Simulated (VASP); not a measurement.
# YSi2Os2 (I4/mmm) in VASP: single point with r2SCAN

Aim: the single point of YSi2Os2 with r2SCAN.

Program: VASP 6.6.1. These are calculated values, not measurements. Logs are shortened: lines on timing, memory, paths and dates and some standing lists are left out, and cuts for length are marked.

### Step 1. The cell of the first run

The structure is tetragonal, space group I4/mmm (No. 139). The conventional cell has a = 4.201 Å, b = 4.201 Å, c = 9.844 Å, α = 90.00°, β = 90.00°, γ = 90.00°. Within 4.3 Å of Y (site symmetry 4/mmm) lie 10 Si at 3.22 to 3.69 Å and 8 Os at 3.24 Å and 4 Y at 4.20 Å. Within 3.3 Å of Os (site symmetry -4m2) lie 4 Si at 2.43 Å and 4 Os at 2.97 Å and 4 Y at 3.24 Å. Within 3.3 Å of Si (site symmetry 4mm) lie 4 Os at 2.43 Å and 1 Si at 2.46 Å and 4 Y at 3.22 Å.

### Step 2. Single point, r2SCAN

POSCAR reads:

```
YSi2Os2
1.0
    0.0000000000      4.2009110000      0.0000000000
    4.2009110000      0.0000000000      0.0000000000
    2.1004550000      2.1004550000     -4.9221580000
Y Os Si
1 2 2
Direct
    0.0000000000      0.0000000000      0.0000000000
    0.7500000000      0.2500000000      0.5000000000
    0.2500000000      0.7500000000      0.5000000000
    0.3750000000      0.3750000000      0.2500000000
    0.6250000000      0.6250000000      0.7500000000
```

INCAR.step1 reads:

```
SYSTEM = YSi2Os2
  PREC = Accurate
  ENCUT = 520
  ISMEAR = 1
  SIGMA = 0.0772
  LREAL = .FALSE.
  LASPH = .TRUE.
  NELM = 100
  NBANDS = 26
  GGA = PE
  ALGO = Normal
  EDIFF = 1E-4
  LWAVE = .TRUE.
  LCHARG = .FALSE.
```

INCAR.step2 reads:

```
SYSTEM = YSi2Os2
  PREC = Accurate
  ENCUT = 520
  EDIFF = 1E-6
  ISMEAR = 1
  SIGMA = 0.0772
  LREAL = .FALSE.
  LASPH = .TRUE.
  NELM = 100
  ALGO = Normal
  ISIF = 2
  LWAVE = .FALSE.
  LCHARG = .TRUE.
  METAGGA = R2SCAN
  LMIXTAU = .TRUE.
  LELF = .TRUE.
  LVHAR = .TRUE.
  NBANDS = 26
  ISTART = 1
```

KPOINTS reads:

```
Automatic mesh
0
G
  7 7 7
  0 0 0
```

Potentials or basis: VASP PAW PBE potentials, release 64 (Y_sv, Os, Si).

Command:

```bash
$ cat potpaw_PBE.64/Y_sv/POTCAR potpaw_PBE.64/Os/POTCAR potpaw_PBE.64/Si/POTCAR > POTCAR
$ cp INCAR.step1 INCAR
$ mpirun -np 1 vasp_std > vasp.out
$ cp INCAR.step2 INCAR
$ mpirun -np 1 vasp_std > vasp.out
```

OUTCAR:

```text
SYSTEM = YSi2Os2
   PREC = Accurate
   ENCUT = 520
   EDIFF = 1E-6
   ISMEAR = 1
   LREAL = .FALSE.
   LASPH = .TRUE.
   NELM = 100
   ISIF = 2
   METAGGA = R2SCAN
   ISTART = 1

 ion  position               nearest neighbor table
   1  0.000  0.000  0.000-   4 3.22   5 3.22   5 3.22   5 3.22   4 3.22   4 3.22   5 3.22   4 3.22
                             3 3.24   2 3.24   3 3.24   2 3.24   2 3.24   3 3.24   3 3.24   2 3.24
   2  0.750  0.250  0.500-   4 2.43   5 2.43   4 2.43   5 2.43   3 2.97   3 2.97   3 2.97   3 2.97
                             1 3.24   1 3.24   1 3.24   1 3.24
   3  0.250  0.750  0.500-   4 2.43   5 2.43   4 2.43   5 2.43   2 2.97   2 2.97   2 2.97   2 2.97
                             1 3.24   1 3.24   1 3.24   1 3.24
   4  0.375  0.375  0.250-   2 2.43   3 2.43   3 2.43   2 2.43   5 2.46   1 3.22   1 3.22   1 3.22
                             1 3.22   1 3.69
   5  0.625  0.625  0.750-   2 2.43   3 2.43   3 2.43   2 2.43   4 2.46   1 3.22   1 3.22   1 3.22
                             1 3.22   1 3.69

  LATTYP: Found a body centered tetragonal cell.
 ALAT       =     4.2009110000
 C/A-ratio  =     2.3433764724

  Lattice vectors:

 A1 = (  -2.1004550000,   2.1004560000,   4.9221580000)
 A2 = (   2.1004560000,  -2.1004550000,   4.9221580000)
 A3 = (   2.1004550000,   2.1004550000,  -4.9221580000)

Analysis of symmetry for initial positions (statically):
=====================================================================
 Subroutine PRICEL returns:
 Original cell was already a primitive cell.

 Routine SETGRP: Setting up the symmetry group for a
 body centered tetragonal supercell.

 Subroutine GETGRP returns: Found 16 space group operations
 (whereof 16 operations were pure point group operations)
 out of a pool of 16 trial point group operations.

The static configuration has the point symmetry D_4h.

Analysis of symmetry for dynamics (positions and initial velocities):
=====================================================================
 Subroutine PRICEL returns:
 Original cell was already a primitive cell.

 Routine SETGRP: Setting up the symmetry group for a
 body centered tetragonal supercell.

 Subroutine GETGRP returns: Found 16 space group operations
 (whereof 16 operations were pure point group operations)
 out of a pool of 16 trial point group operations.

The dynamic configuration has the point symmetry D_4h.

 Subroutine INISYM returns: Found 16 space group operations
 (whereof 16 operations are pure point group operations),
 and found     1 'primitive' translations

----------------------------------------------------------------------------------------

                                     Primitive cell

  volume of cell :      86.8645

  direct lattice vectors                    reciprocal lattice vectors
     0.000000000  4.200911000  0.000000000     0.000000000  0.238043605  0.101581437
     4.200911000  0.000000000  0.000000000     0.238043605  0.000000000  0.101581437
     2.100455000  2.100455000 -4.922158000     0.000000000  0.000000000 -0.203162922

  length of vectors
     4.200911000  4.200911000  5.749040076     0.258811797  0.258811797  0.203162922

  position of ions in fractional coordinates (direct lattice)
     0.000000000  0.000000000  0.000000000
     0.750000000  0.250000000  0.500000000
     0.250000000  0.750000000  0.500000000
     0.375000000  0.375000000  0.250000000
     0.625000000  0.625000000  0.750000000

  ion indices of the primitive-cell ions
   primitive index   ion index
                 1           1
                 2           2
                 3           3
                 4           4
                 5           5

----------------------------------------------------------------------------------------

 KPOINTS: Automatic mesh

Automatic generation of k-mesh.
 Grid dimensions read from file:
 generate k-points for:    7    7    7

 Generating k-lattice:

  Cartesian coordinates                     Fractional coordinates (reciprocal lattice)
     0.000000000  0.034006229  0.014511634     0.142857143  0.000000000 -0.000000000
     0.034006229  0.000000000  0.014511634     0.000000000  0.142857143 -0.000000000
     0.000000000  0.000000000 -0.029023275     0.000000000  0.000000000  0.142857143

  Length of vectors
     0.036973114  0.036973114  0.029023275

  Shift w.r.t. Gamma in fractional coordinates (k-lattice)
     0.000000000  0.000000000  0.000000000

 Subroutine IBZKPT returns following result:
 ===========================================

 Found     40 irreducible k-points:

 Following reciprocal coordinates:
            Coordinates               Weight
  0.000000  0.000000  0.000000      1.000000
  0.142857  0.000000  0.000000      8.000000
  0.285714  0.000000  0.000000      8.000000
  0.428571  0.000000  0.000000      8.000000
  0.142857  0.142857  0.000000      8.000000
  0.285714  0.142857  0.000000     16.000000
[... 16 lines left out ...]
  0.285714  0.285714  0.142857      8.000000
  0.428571  0.285714  0.142857     16.000000
 [... further k-points ...]
   k-points           NKPTS =     40   k-points in BZ     NKDIM =     40   number of bands    NBANDS=     26
   number of dos      NEDOS =    301   number of ions     NIONS =      5
   total plane-waves  NPLWV =  49152
   dimension x,y,z NGX =    32 NGY =   32 NGZ =   48
   dimension x,y,z NGXF=    64 NGYF=   64 NGZF=   96
   ions per type =               1   2   2
   NGX,Y,Z   is equivalent  to a cutoff of  12.66, 12.66, 13.88 a.u.
   NGXF,Y,Z  is equivalent  to a cutoff of  25.33, 25.33, 27.76 a.u.
 SYSTEM =  YSi2Os2
   PREC   = accura    normal or accurate (medium, high low for compatibility)
   ISTART =      1    job   : 0-new  1-cont  2-samecut
   ICHARG =      0    charge: 1-file 2-atom 10-const
   ISPIN  =      1    spin polarized calculation?
   LNONCOLLINEAR =      F non collinear calculations
   LSORBIT =      F    spin-orbit coupling
   LASPH  =      T    aspherical Exc in radial PAW
   ENCUT  =  520.0 eV  38.22 Ry    6.18 a.u.   7.81  7.81 10.69*2*pi/ulx,y,z
   NELM   =    100;   NELMIN=  2; NELMDL=  0     # of ELM steps
   EDIFF  = 0.1E-05   stopping-criterion for ELM
   LREAL  =      F    real-space projection
   EDIFFG = 0.1E-04   stopping-criterion for IOM
   NSW    =      0    number of steps for IOM
   IBRION =     -1    ionic relax: 0-MD 1-quasi-New 2-CG
   NFREE  =      0    steps in history (QN), initial steepest desc. (CG)
   ISIF   =      2    stress and relaxation
   ISYM   =      2    0-nonsym 1-usesym 2-fastsym
   POTIM  = 0.5000    time-step for ionic-motion
   TEBEG  =    0.0;   TEEND  =   0.0 temperature during run
   PSTRESS=    0.0 pullay stress
   NELECT =      35.0000    total number of electrons
   NUPDOWN=      -1.0000    fix difference up-down
   EMIN   =  10.00;   EMAX   =-10.00  energy-range for DOS
   EFERMI =   0.00;   METHOD = LEGACY
   ISMEAR =     1;   SIGMA  =   0.08  broadening in eV -4-tet -1-fermi 0-gaus
   EFERMI_NEDOS =   21; number of points for ismear=-14 and -15
   IALGO  =     38    algorithm
   IMIX   =      4    mixing-type and parameters
     AMIX     =   0.40;   BMIX     =  1.00
     AMIX_MAG =   1.60;   BMIX_MAG =  1.00
  volume/ion in A,a.u.               =      17.37       117.24
  Fermi-wavevector in a.u.,A,eV,Ry     =   1.209159  2.284979 19.892602  1.462065
  Thomas-Fermi vector in A             =   2.344745
   LORBIT       =      0    0 simple, 1 ext, 2 COOP (PROOUT), +10 PAW based schemes
   METAGGA = R2SCAN    functional components
   LHFCALC =     F    Hartree Fock is set to
   AEXX    =    0.0000 exact exchange contribution
   IVDW    =     0    specifies the selected vdW correction
   LEPSILON=     F    determine dielectric tensor
   LRPA    =     F    only Hartree local field effects (RPA)
 non-spin polarized calculation
 Methfessel and Paxton  Order N= 1 SIGMA  =   0.08
  energy-cutoff  :      520.00
  volume of cell :       86.86
 maximum number of plane-waves:      2351
   NGX = 15   NGY = 15   NGZ = 21

 number of electron      34.9999998 magnetization

 Free energy of the ion-electron system (eV)
  ---------------------------------------------------
  ext. energy  EPLUGINS =         0.00000000
  ---------------------------------------------------
  free energy    TOTEN  =      -147.70791981 eV

  energy without entropy =     -147.70641301  energy(sigma->0) =     -147.70741754

 E-fermi :   6.9027     XC(G=0): -12.4202

 val. band max:        6.8547629100   @ k =   0.1429   0.1429   0.0000
 cond. band min:       6.9075957170   @ k =   0.4286   0.4286   0.1429
 fundamental gap:      0.0528328070
 Fermi energy:         6.9027382381

 k-point     1 :       0.0000    0.0000    0.0000
  band No.  band energies     occupation
      1     -37.1604      2.00000
      2     -16.5170      2.00000
      3     -16.5170      2.00000
      4     -16.4079      2.00000
      5      -4.6086      2.00000
      6      -1.0345      2.00000
[... 18 lines left out ...]
     25      12.0154      0.00000
     26      12.3188      0.00000

 k-point     2 :       0.1429    0.0000    0.0000
  band No.  band energies     occupation
      1     -37.1597      2.00000
      2     -16.5322      2.00000
      3     -16.5152      2.00000
      4     -16.4077      2.00000
      5      -4.3825      2.00000
      6      -1.0635      2.00000
[... 18 lines left out ...]
     25      12.1441      0.00000
     26      12.5260      0.00000

 k-point     3 :       0.2857    0.0000    0.0000
  band No.  band energies     occupation
      1     -37.1584      2.00000
      2     -16.5660      2.00000
      3     -16.5110      2.00000
      4     -16.4073      2.00000
      5      -3.7760      2.00000
      6      -1.1898      2.00000
[... 572 lines left out ...]
 k-point    23 :       0.2857    0.2857    0.1429
  band No.  band energies     occupation
      1     -37.1565      2.00000
      2     -16.5613      2.00000
      3     -16.5539      2.00000
      4     -16.4028      2.00000
      5      -3.2727      2.00000
      6      -0.8779      2.00000
[... 18 lines left out ...]
     25      12.3695      0.00000
     26      12.4940      0.00000

 k-point    24 :       0.4286    0.2857    0.1429
  band No.  band energies     occupation
      1     -37.1555      2.00000
      2     -16.5829      2.00000
      3     -16.5526      2.00000
      4     -16.4014      2.00000
      5      -2.8321      2.00000
      6      -0.9675      2.00000
[... 18 lines left out ...]
     25      12.5343      0.00000
     26      12.7393      0.00000

 [... further k-points ...]
[... 5 lines left out ...]
  --------------------------------------------------------------------------------------
  -------------------------------------------------------------------------------------
  Total       -4.6203301     -4.6203301     -4.6877930     -0.0000000     -0.0000005     -0.0000005
  in kB      -85.2199115    -85.2199115    -86.4642338     -0.0000000     -0.0000088     -0.0000088
  external PRESSURE =     -85.6346856 kB  Pullay stress =       0.0000000 kB

 VOLUME and BASIS-vectors are now :
 -----------------------------------------------------------------------------
  energy-cutoff  :      520.00
  volume of cell :       86.86
      direct lattice vectors                 reciprocal lattice vectors
     0.000000000  4.200911000  0.000000000     0.000000000  0.238043605  0.101581437
     4.200911000  0.000000000  0.000000000     0.238043605  0.000000000  0.101581437
     2.100455000  2.100455000 -4.922158000     0.000000000  0.000000000 -0.203162922

 POSITION                                       TOTAL-FORCE (eV/Angst)
 -----------------------------------------------------------------------------------
      0.00000      0.00000      0.00000        -0.000000     -0.000000      0.000000
      2.10046      4.20091     -2.46108        -0.000000     -0.000000      0.000000
      4.20091      2.10046     -2.46108         0.000000      0.000000      0.000000
      2.10046      2.10046     -1.23054        -0.000000     -0.000000     -1.045346
      4.20091      4.20091     -3.69162         0.000000      0.000000      1.045346
 -----------------------------------------------------------------------------------
    total drift:                                0.000000     -0.000000     -0.000000

  FREE ENERGIE OF THE ION-ELECTRON SYSTEM (eV)
  ---------------------------------------------------
  free  energy   TOTEN  =      -147.7079198075 eV

  energy  without entropy=     -147.7064130115  energy(sigma->0) =     -147.70741754
```

Run time: 4.3 min. Hardware: 1 thread of AMD EPYC 7R13 (Zen 3), shared host; peak memory 0.27 GiB.

What came out:

* Free energy: -147.7079 eV
* Pressure: -8.6 GPa
* Largest force: 1.045 eV/Å
* Band gap on the k mesh: zero (an odd number of electrons rules out a gap without spin polarisation)

Forces in eV/Å, atoms in the order of the input:
```
Y    0.000  0.000  0.000
Os   0.000  0.000  0.000
Os   0.000  0.000  0.000
Si   0.000  0.000 -1.045
Si   0.000  0.000  1.045
```

Caveat: the cell stands under tension; the PAW data sets were made with another functional, which shifts forces and pressure a little; spin-orbit coupling is left out, which moves the levels of the heavy elements.
